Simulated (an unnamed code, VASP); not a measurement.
Given: the input of a run of the unnamed code on PPt.

input.yaml

```yaml
crystal:
  lattice:
    - [3.7430278549, 0.0, 0.0]
    - [-1.8715139275, 3.2415572094, 0.0]
    - [0.0, 0.0, 6.353743]
  atoms:
    - { symbol: Pt, position: [0.325834, 0.658193, 0.375355] }
    - { symbol: Pt, position: [0.667647, 0.333608, 0.86749] }
    - { symbol: P, position: [0.321404, 0.669741, -0.00323] }
    - { symbol: P, position: [0.670241, 0.340181, 0.503636] }
hamiltonian:
  xc: pbe
  pseudopotentials: { kind: paw }
kpoints:
  mp_grid: { grid: [8, 8, 4] }
scf:
  occupations: { method: fermi_dirac, width: 0.05 }
output:
  forces: true
  stress: true
  eigenvalues: true
```

Potentials or basis: unnamed-code PAW.

The run is started by

```console
$ dft run input.yaml --threads 2 --pin off --max-ram 5120MiB --backend cpu --events-out ev --progress --plain --runs-dir out
```

**Question.** Set up the same calculation for VASP 6.6.1. Potentials there: VASP PAW PBE potentials, release 64 (Pt, P).

**Answer.** As run (the cutoff follows the program's own potentials):

The input INCAR:

```
PREC = Accurate ; ENCUT = 520
EDIFF = 1E-7 ; ISMEAR = -1
SIGMA = 0.05 ; LREAL = F
LASPH = T ; NELM = 80
ALGO = Normal ; ISIF = 2
LWAVE = F ; LCHARG = T
GGA = PE ; LELF = T
LVHAR = T ; NBANDS = 23
```

KPOINTS

```
Automatic mesh
0
Gamma
  8 8 4
```

The input POSCAR:

```
PPt
1.0
    3.7430278549      0.0000000000      0.0000000000
   -1.8715139275      3.2415572094      0.0000000000
    0.0000000000      0.0000000000      6.3537430000
Pt P
2 2
Direct
    0.3258340000      0.6581930000      0.3753550000
    0.6676470000      0.3336080000      0.8674900000
    0.3214040000      0.6697410000     -0.0032300000
    0.6702410000      0.3401810000      0.5036360000
```

Potentials or basis: VASP PAW PBE potentials, release 64 (Pt, P).

Launch:

```console
$ cat potpaw_PBE.64/Pt/POTCAR potpaw_PBE.64/P/POTCAR > POTCAR
$ mpirun -np 1 vasp_std > vasp.out
```

Both were run:

|  | VASP | unnamed code | unnamed code less VASP |
| --- | --- | --- | --- |
| gap on the k mesh at the Fermi level (eV) | none | none | - |
| pressure (GPa) | 0.4 | 0.6 | +0.18 |
| largest component of the traceless stress (GPa) | 1.26 | 1.25 | -0.007 |
| rms of the force components (eV/Å) | 0.389 | 0.387 | -0.0018 |

Atom by atom the forces differ by 0.002 eV/Å (rms over components). A gap of «none» marks a metal or a gap that the smearing closes. The two sets of potentials don't hold the same shells in valence.

Spin-orbit coupling is left out, which matters for the levels of Pt.

How long it took:

- unnamed code: 19 s of wall time on 2 threads of an Intel Xeon at 2.5 GHz (Skylake/Cascade Lake), started by `dft run input.yaml --threads 2 --pin off --max-ram 5120MiB --backend cpu --events-out ev --progress --plain --runs-dir out`.

Each time is that of a single run on a host shared with other jobs, which can slow it. A time includes anything else that the run computed. The unnamed code was a development build.
